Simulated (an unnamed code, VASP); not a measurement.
# La8Sc8O23 (V_O hop (3.0 A)): VASP beside the unnamed code

One calculation is typed for both programs; each brings its own data sets. How far apart do they land? The unnamed-code run is a path of several images between two structures; VASP solves one of them, and the two are compared there.

Main program and level: unnamed code; plane waves, with VASP 6.6.1 beside it; PBE.

## (1) Set-up

The cell holds 39 atoms: 8 La, 8 Sc and 23 O. Cell: a = 9.939 Å, b = 8.156 Å, c = 10.018 Å, α = 65.4°, β = 48.2°, γ = 66.4°. It derives from LaScO3 (LaScO3 (Pnma)). Nearest the centre at fractional (0.648, 0.398, 0.352): O34 at 1.36 Å, Sc10 at 1.64 Å, La2 at 2.43 Å, O18 at 2.44 Å, O24 at 2.60 Å, La7 at 2.87 Å, O28 at 2.88 Å, Sc12 at 2.97 Å. The cell carries charge +2.

## (2) the unnamed code: path of images, PBE

The unnamed code runs on its default PAW (the set named soft_2) files.

A single point takes one fixed geometry, so differences don't come from the geometry; what else differs is listed under the comparison.

Input file input.yaml:

```yaml
crystal:
  lattice:
    - [0.0, 8.14383348, 5.69789441]
    - [5.83496955, 0.0, 5.69789441]
    - [5.83496955, 8.14383348, 0.0]
  atoms:
    - { symbol: La, position: [0.16158806, 0.83817837, 0.1029424] }
    - { symbol: La, position: [0.65328634, 0.36995526, 0.60023614] }
    - { symbol: La, position: [0.35138551, 0.13727, 0.38955851] }
    - { symbol: La, position: [0.85811825, 0.66114511, 0.88841164] }
    - { symbol: La, position: [0.14806908, 0.35469267, 0.11281594] }
    - { symbol: La, position: [0.63881247, 0.84388938, 0.60730421] }
    - { symbol: La, position: [0.33440798, 0.66876844, 0.39650992] }
    - { symbol: La, position: [0.84849566, 0.13851271, 0.89626324] }
    - { symbol: Sc, position: [0.25081923, 0.75026297, 0.74792587] }
    - { symbol: Sc, position: [0.77773602, 0.23920181, 0.23102019] }
    - { symbol: Sc, position: [0.23138133, 0.24138934, 0.77342226] }
    - { symbol: Sc, position: [0.7489875, 0.75100581, 0.2502203] }
    - { symbol: Sc, position: [0.0026747, 0.49833931, 0.5030081] }
    - { symbol: Sc, position: [0.49853537, 0.00371061, -0.00624483] }
    - { symbol: Sc, position: [-0.01511239, 0.00493811, 0.50257415] }
    - { symbol: Sc, position: [0.50803483, 0.49657315, 0.00161381] }
    - { symbol: O, position: [0.31381113, 0.59524993, 0.93608497] }
    - { symbol: O, position: [0.78667248, 0.10180934, 0.45455319] }
    - { symbol: O, position: [0.10467003, 0.30497, 0.65014506] }
    - { symbol: O, position: [0.58918916, 0.81956255, 0.15843347] }
    - { symbol: O, position: [0.405658, 0.19579387, 0.83875028] }
    - { symbol: O, position: [0.9119169, 0.68278423, 0.34006091] }
    - { symbol: O, position: [0.17911385, 0.90621018, 0.5652298] }
    - { symbol: O, position: [0.69488084, 0.40305118, 0.06217825] }
    - { symbol: O, position: [0.20112299, 0.5247469, 0.73662602] }
    - { symbol: O, position: [0.66319557, 0.03325248, 0.2852453] }
    - { symbol: O, position: [0.03291782, 0.16567087, 0.03169719] }
    - { symbol: O, position: [0.5289628, 0.68049007, 0.52887106] }
    - { symbol: O, position: [0.27730215, 0.52772688, 0.27546583] }
    - { symbol: O, position: [0.7766749, 0.01730046, 0.78117086] }
    - { symbol: O, position: [0.02399677, 0.27433201, 0.4236623] }
    - { symbol: O, position: [0.52001366, 0.77620698, 0.92548419] }
    - { symbol: O, position: [0.33258365, 0.98716871, 0.70624257] }
    - { symbol: O, position: [0.80201985, 0.46981238, 0.2475276] }
    - { symbol: O, position: [0.97399349, 0.81769376, 0.97235512] }
    - { symbol: O, position: [0.22453501, 0.96528903, 0.23271398] }
    - { symbol: O, position: [0.73013828, 0.4667599, 0.72831041] }
    - { symbol: O, position: [0.46432579, 0.22963469, 0.07607451] }
    - { symbol: O, position: [0.97213965, 0.72607801, 0.57647856] }
total_charge: 2
basis:
  ecutwfc: 420
  xc_grid: 2
hamiltonian:
  xc: pbe
kpoints:
  mp_grid: { grid: [1, 1, 1] }
scf:
  occupations: { method: fixed }
  max_iter: 80
output:
  forces: true
neb:
  images: 3
  f_tol: 0.05
  climbing: true
  initial_path: idpp
  max_iterations: 45
  order_check: false
  final_atoms:
    - { symbol: La, position: [0.1617997, 0.85731096, 0.09140078] }
    - { symbol: La, position: [0.63784455, 0.35041621, 0.62086288] }
    - { symbol: La, position: [0.33882475, 0.16067528, 0.3962312] }
    - { symbol: La, position: [0.87053091, 0.6522126, 0.87552266] }
    - { symbol: La, position: [0.16931659, 0.33353199, 0.09942461] }
    - { symbol: La, position: [0.63910148, 0.84701921, 0.61584593] }
    - { symbol: La, position: [0.34440708, 0.63826453, 0.40902084] }
    - { symbol: La, position: [0.85567955, 0.14698577, 0.88343103] }
    - { symbol: Sc, position: [0.25155131, 0.74839277, 0.7489639] }
    - { symbol: Sc, position: [0.74174333, 0.23067638, 0.25320063] }
    - { symbol: Sc, position: [0.25101707, 0.25016008, 0.75001529] }
    - { symbol: Sc, position: [0.73993168, 0.77707136, 0.25105444] }
    - { symbol: Sc, position: [-0.00269658, 0.50713922, 0.49280857] }
    - { symbol: Sc, position: [0.50574726, -0.01603268, 0.00654736] }
    - { symbol: Sc, position: [-0.00110999, 0.00191205, 0.49514842] }
    - { symbol: Sc, position: [0.50430588, 0.49755785, 0.00310891] }
    - { symbol: O, position: [0.31994418, 0.58833039, 0.93203358] }
    - { symbol: O, position: [0.80551124, 0.10380334, 0.43948242] }
    - { symbol: O, position: [0.09606619, 0.31317454, 0.65380195] }
    - { symbol: O, position: [0.60264264, 0.78551106, 0.1559782] }
    - { symbol: O, position: [0.40685436, 0.17833322, 0.84850044] }
    - { symbol: O, position: [0.90420813, 0.69334383, 0.33846851] }
    - { symbol: O, position: [0.18373451, 0.91094517, 0.5639812] }
    - { symbol: O, position: [0.69635609, 0.40461232, 0.05894488] }
    - { symbol: O, position: [0.18053827, 0.52841617, 0.76141761] }
    - { symbol: O, position: [0.66570642, 0.03207821, 0.26957587] }
    - { symbol: O, position: [0.02516408, 0.20059872, 0.03683564] }
    - { symbol: O, position: [0.53386542, 0.66300162, 0.51758159] }
    - { symbol: O, position: [0.27692054, 0.51959235, 0.27721281] }
    - { symbol: O, position: [0.77499536, 0.02344724, 0.77701917] }
    - { symbol: O, position: [0.0288742, 0.27628099, 0.4184966] }
    - { symbol: O, position: [0.51808863, 0.77584161, 0.9237574] }
    - { symbol: O, position: [0.31821764, 0.97350152, 0.73498732] }
    - { symbol: O, position: [0.4879723, 0.33240037, 0.47340519] }
    - { symbol: O, position: [0.97036733, 0.80296356, 0.97938029] }
    - { symbol: O, position: [0.22677708, 0.97116742, 0.22438757] }
    - { symbol: O, position: [0.73009808, 0.46424561, 0.72873291] }
    - { symbol: O, position: [0.46592266, 0.22368373, 0.07643975] }
    - { symbol: O, position: [0.96725708, 0.72938033, 0.57390094] }
```

Run with:

```sh
$ dft run input.yaml --threads 4 --pin off --max-ram 7536MiB --backend cpu --events-out ev --progress --plain --runs-dir out
```

Numbers of over 12 decimals in the logs are rounded to 6 here.

The program printed:

```text
Warning: neb: disabling space-group detection — the band's intermediate images generally break the endpoint symmetry, so no spatial operation reduces the k-mesh or symmetrises the density, except that a semilocal band can use its path's symmetry ahead of convergence; time reversal is kept, so that k and −k are solved as one point where they differ and the mesh holds both, and exact exchange and, on two spinor compone [...]
Engine: dft, aarch64-unknown-linux-gnu
Pseudopotentials: kind: paw
Pseudopotential: La, paw, valence charge 11, recommended cutoff 420 eV (normal), La.paw
Pseudopotential: Sc, paw, valence charge 11, recommended cutoff 420 eV (normal), Sc.paw
Pseudopotential: O, paw, valence charge 6, recommended cutoff 420 eV (normal), O.paw
Functional definition: PBE
  parameter kappa = 0.804
  parameter beta = 0.066725
  exchange = pbe_x(kappa = kappa, mu = beta*pi^2/3)
  correlation = pbe_c(beta = beta)
parallel-image band execution: 3 concurrent image workers
NEB image 0
Crystal: 39 atoms, lattice volume = 541.517 Å³
Basis set: ecut = 420 eV, 10651 PW (Γ), exchange–correlation on 144×120×144 points (8 copies of the dense FFT grid, shifted against one another)
Bands: 195, of which v1, the nominal top of the filled ones, is band 156 counted from 1 (155 counted from 0)
Symmetry: 1 space group operations
k-points: 1
Non-local potential: La, projectors of the file, l = 0: 3, l = 1: 2, l = 2: 2, l = 3: 3
Non-local potential: Sc, projectors of the file, l = 0: 3, l = 1: 2, l = 2: 3, l = 3: 1
Non-local potential: O, projectors of the file, l = 0: 2, l = 1: 2, l = 2: 1
PAW form: soft (Blöchl's): semilocal exchange-correlation on the pseudo side does not see the compensation charge
PAW one-centre angular grid: La, 590 points (default); XC on 64 Gauss nodes
PAW one-centre angular grid: Sc, 590 points (default); XC on 64 Gauss nodes
PAW one-centre angular grid: O, 110 points (default); XC on 64 Gauss nodes
Initial density: superposition of atomic densities (neutral atoms scaled as one to the charged cell's electrons: chi_scale 0, normalization atom), corrected by the library's trained network
Initial wavefunctions: pseudopotential atomic-orbital guess
Functional: x = pbe(κ = 0.804, μ = 0.219515), c = pbe(β = 0.066725)
SCF iter   1: F=—  HF=-80240.010271 eV  |F-HF|=—  |Δ(HF+E_count)|=         —  Δρ=1.49e-2  dr2=1.63e0  ethr=1.77e-3  ⟨swp⟩=6.0  Hψ=675  notcnv=0  defer=35
preconditioner: auto → Resta (q_TF=auto, 2.489 Å⁻¹)  ε∞=4.2  [insulator: Δε(μ)=3.490 eV  Ē_g=14.905 eV  n_scr=130 (ndim 8)  ℏωp=26.7 eV  f_vac=0.000  ε∞_Penn≈4.2]
SCF iter   2: F=—  HF=-80239.665816 eV  |F-HF|=—  |Δ(HF+E_count)|=   3.44e-1  Δρ=5.81e-3  dr2=3.24e-1  ethr=5.22e-4  ⟨swp⟩=3.0  Hψ=288  notcnv=0  defer=34
SCF iter   3: F=—  HF=-80239.614635 eV  |F-HF|=—  |Δ(HF+E_count)|=   5.12e-2  Δρ=2.80e-3  dr2=1.19e-1  ethr=1.04e-4  ⟨swp⟩=3.0  Hψ=305  notcnv=0  defer=37
SCF iter   4: F=—  HF=-80239.601264 eV  |F-HF|=—  |Δ(HF+E_count)|=   1.34e-2  Δρ=1.07e-3  dr2=1.28e-2  ethr=3.81e-5  ⟨swp⟩=3.0  Hψ=306  notcnv=0  defer=37
SCF iter   5: F=—  HF=-80239.606578 eV  |F-HF|=—  |Δ(HF+E_count)|=   5.31e-3  Δρ=6.74e-4  dr2=2.83e-3  ethr=4.09e-6  ⟨swp⟩=3.0  Hψ=305  notcnv=0  defer=37
SCF iter   6: F=—  HF=-80239.607477 eV  |F-HF|=—  |Δ(HF+E_count)|=   8.98e-4  Δρ=4.00e-4  dr2=7.48e-4  ethr=9.06e-7  ⟨swp⟩=3.0  Hψ=276  notcnv=0  defer=37
SCF iter   7: F=—  HF=-80239.607812 eV  |F-HF|=—  |Δ(HF+E_count)|=   3.35e-4  Δρ=8.60e-5  dr2=4.07e-5  ethr=2.40e-7  ⟨swp⟩=3.0  Hψ=304  notcnv=0  defer=37
SCF iter   8: F=—  HF=-80239.607264 eV  |F-HF|=—  |Δ(HF+E_count)|=   5.48e-4  Δρ=3.91e-5  dr2=7.72e-6  ethr=1.30e-8  ⟨swp⟩=2.0  Hψ=336  notcnv=0  defer=36
SCF iter   9: F=—  HF=-80239.607269 eV  |F-HF|=—  |Δ(HF+E_count)|=   4.64e-6  Δρ=1.70e-5  dr2=1.45e-6  ethr=2.47e-9  ⟨swp⟩=2.0  Hψ=302  notcnv=0  defer=36
SCF iter  10: F=-80239.607270 eV  HF=-80239.607270 eV  |F-HF|=1.57e-7  |Δ(HF+E_count)|=   7.93e-7  Δρ=3.88e-6  dr2=8.95e-8  ethr=3.21e-11  ⟨swp⟩=3.0  Hψ=782  notcnv=0
SCF 1 converged in 10 iterations: F = -80239.607270 eV  dr2 = 8.95e-8
  greatest PAW one-centre occupation: 0.998 electrons in one spin orbital (limit 2), on the Sc atom at site 12 (counted from 0), in its partial waves of l = 0
NSCF: frozen V_eff on 1 k-points
NEB image 4
SCF iter   1: F=—  HF=-80240.010861 eV  |F-HF|=—  |Δ(HF+E_count)|=         —  Δρ=1.49e-2  dr2=1.63e0  ethr=1.77e-3  ⟨swp⟩=6.0  Hψ=679  notcnv=0  defer=35
[...]
E sigma→0 (E₀):  -80239.124651 eV
Fermi energy:    9.680794 eV
--- Per-component energies (eV) ---
  E_band       = -1035.248292
  E_kinetic    = 7665.080175
  E_local      = -16060.964132  (includes V_loc(G=0)·N_el)
  E_nonlocal   = 2493.358967
  E_hartree    = 5754.476978
  E_xc         = -3663.054753
  E_vxc        = -4401.246315  (∫ρ·V_xc dr)
  E_paw        = -54599.295508  (= ΣΔE_a)
  E_vpaw       = -2240.487446  (= ΣTr[D̂ρ^β])
  E_aug_tail   = 0.056216  (compensation charges beyond the density's cutoff)
  E_ewald      = -21828.782594
  E_smearing   = -0.000000  (= −TS)
  E_closure    = 0.000000  (closes the sum)
  E_deformation_potential = 41.169148  (in the stress; not in F)
  Σ components = -80239.124651   (vs F -80239.124651, Δ=0.00e0)
--- Forces (eV/Å), atoms counted from 1 ---
  atom   1  La     0.00038876     0.01021653     0.00296338
  atom   2  La     0.00820082     0.00009937    -0.00016152
  atom   3  La     0.00411476    -0.00202993    -0.02079139
  atom   4  La     0.00551190    -0.00702355     0.01426068
  atom   5  La    -0.00266902     0.00224050     0.01387866
  atom   6  La     0.00210294     0.00729894     0.00365554
  atom   7  La     0.00424388     0.00638445     0.00878413
  atom   8  La    -0.02070795    -0.01075956    -0.00293260
  atom   9  Sc     0.00579191    -0.01536616    -0.02340222
  atom  10  Sc    -0.00743214     0.00631832     0.00659500
  atom  11  Sc     0.00193566    -0.00093964     0.00377621
  atom  12  Sc     0.00616198     0.00431125     0.01204950
  atom  13  Sc     0.00155333     0.01542569    -0.00108931
  atom  14  Sc     0.00785677    -0.00173759     0.01507914
  atom  15  Sc     0.00711435     0.00964530    -0.01447391
  atom  16  Sc    -0.00071574    -0.00463982    -0.00648752
  atom  17  O     -0.00241681    -0.00301427     0.00485816
  atom  18  O      0.00036113    -0.00676711    -0.00174036
  atom  19  O      0.00927486    -0.00386587     0.00156009
  atom  20  O     -0.00250152     0.00193400    -0.00300331
  atom  21  O      0.00084688     0.00563914    -0.00530348
  atom  22  O      0.00034739    -0.01038710    -0.00412244
  atom  23  O      0.00198110     0.00073911     0.01659756
  atom  24  O     -0.00071765     0.00479295    -0.00364879
[...]
atom  32  O     -0.00148930    -0.00586975     0.00273656
  atom  33  O     -0.01080173    -0.00133479    -0.00125270
  atom  34  O      0.00432355    -0.00462473    -0.00172604
  atom  35  O      0.01210339     0.00773992    -0.00249743
  atom  36  O     -0.01634142    -0.00160799     0.00235211
  atom  37  O      0.00934235    -0.00089344    -0.00048728
  atom  38  O      0.00099694    -0.00042908     0.00179800
  atom  39  O      0.00069646     0.00506967     0.00189568
  max |Σ_I F_I| component: 2.55e-5 eV/Å
--- Band table (eV) ---
  k-point 0: bands = [... 152 lower, 9.4743, 9.5347, 9.6295, 9.6808, 13.0979, 13.5903, 13.7996, 13.8824, ... 35 higher]
this run last wrote the band of iteration 10 to <dir>; this run last wrote the band within `neb.f_tol` of iteration 8 to <dir>
--- NEB band (5 images, 10 band iterations, 252 SCF iterations) ---
  forward barrier  = 0.482619 eV
  backward barrier = 0.482849 eV
  climbing image's point = of an order that was not read
  energies are F+E_penalty+E_count in eV, relative to image 0
  image     s (Å)  Δ vs image 0  max|band force component| (eV/Å)
      0    0.0000      0.000000                                 —
      1    0.9362      0.183362                          2.286e-2
  *   2    1.8723      0.482619                          2.354e-2
      3    2.5566      0.262604                          1.761e-2
      4    3.2410     -0.000230                                 —
  climbing-image geometry (image 2):
  cell:  # Å, volume = 541.5167 Å³
    - [0.0, 8.14383348, 5.69789441]
    - [5.83496955, 0.0, 5.69789441]
    - [5.83496955, 8.14383348, 0.0]
  atoms:
    - { symbol: La, position: [0.161268, 0.843872, 0.101365] }
    - { symbol: La, position: [0.641661, 0.361552, 0.608432] }
    - { symbol: La, position: [0.339107, 0.144452, 0.395245] }
    - { symbol: La, position: [0.869068, 0.657981, 0.876688] }
    - { symbol: La, position: [0.171299, 0.342889, 0.104438] }
    - { symbol: La, position: [0.637652, 0.839423, 0.615584] }
    - { symbol: La, position: [0.345736, 0.646882, 0.401155] }
    - { symbol: La, position: [0.860509, 0.140580, 0.880252] }
    - { symbol: Sc, position: [0.250776, 0.751990, 0.750187] }
    - { symbol: Sc, position: [0.757825, 0.233144, 0.242777] }
    - { symbol: Sc, position: [0.233175, 0.246469, 0.773825] }
    - { symbol: Sc, position: [0.732887, 0.774755, 0.256221] }
    - { symbol: Sc, position: [0.000552657, 0.502011, 0.495961] }
    - { symbol: Sc, position: [0.504230, -0.00877422, -0.00145066] }
    - { symbol: Sc, position: [-0.00819774, 0.000111577, 0.495494] }
    - { symbol: Sc, position: [0.513480, 0.494207, -0.000718828] }
    - { symbol: O, position: [0.317802, 0.594605, 0.935389] }
    - { symbol: O, position: [0.802716, 0.091360, 0.442638] }
    - { symbol: O, position: [0.108490, 0.310170, 0.645569] }
    - { symbol: O, position: [0.593936, 0.812468, 0.157331] }
    - { symbol: O, position: [0.407707, 0.186873, 0.841904] }
    - { symbol: O, position: [0.912544, 0.679041, 0.333385] }
    - { symbol: O, position: [0.177307, 0.907082, 0.569563] }
    - { symbol: O, position: [0.714456, 0.395709, 0.037571] }
    - { symbol: O, position: [0.198236, 0.527766, 0.743112] }
    - { symbol: O, position: [0.665404, 0.033277, 0.273891] }
    - { symbol: O, position: [0.031353, 0.191499, 0.036436] }
    - { symbol: O, position: [0.533328, 0.690982, 0.534550] }
    - { symbol: O, position: [0.280263, 0.520576, 0.274516] }
    - { symbol: O, position: [0.777298, 0.017553, 0.778418] }
    - { symbol: O, position: [0.029855, 0.270485, 0.421830] }
    - { symbol: O, position: [0.519100, 0.772952, 0.928605] }
    - { symbol: O, position: [0.320021, 0.985679, 0.724142] }
    - { symbol: O, position: [0.598510, 0.427177, 0.381860] }
    - { symbol: O, position: [0.969789, 0.798947, 0.980744] }
    - { symbol: O, position: [0.226883, 0.967105, 0.228436] }
    - { symbol: O, position: [0.731371, 0.466224, 0.724299] }
    - { symbol: O, position: [0.456950, 0.229494, 0.077191] }
    - { symbol: O, position: [0.966219, 0.725120, 0.577093] }
```

Run time: 1.9 min. Hardware: 4 threads of Arm Neoverse V1, shared host.

Reading the cycles: dr2 is the Hartree energy of the density residual (eV), the measure of convergence; HF is the Harris–Foulkes estimate of the energy, which meets the free energy F at convergence.

[end of part 1 of 2]

[Lines on the potential files, build, host, timing and source positions are cut from VASP's logs without a mark.]

[Logs are printed without paths, hosts, clocks, repeated set-up lines and the standing remarks that a program may print on its own settings, such as how far it seeks lower states.]

[Hosts, paths, dates, database ids (printed as entryN), source tags and the programs' standing remarks are cut or masked in the printed files.]

[VASP runs that did not converge can be left out without a line of their own.]
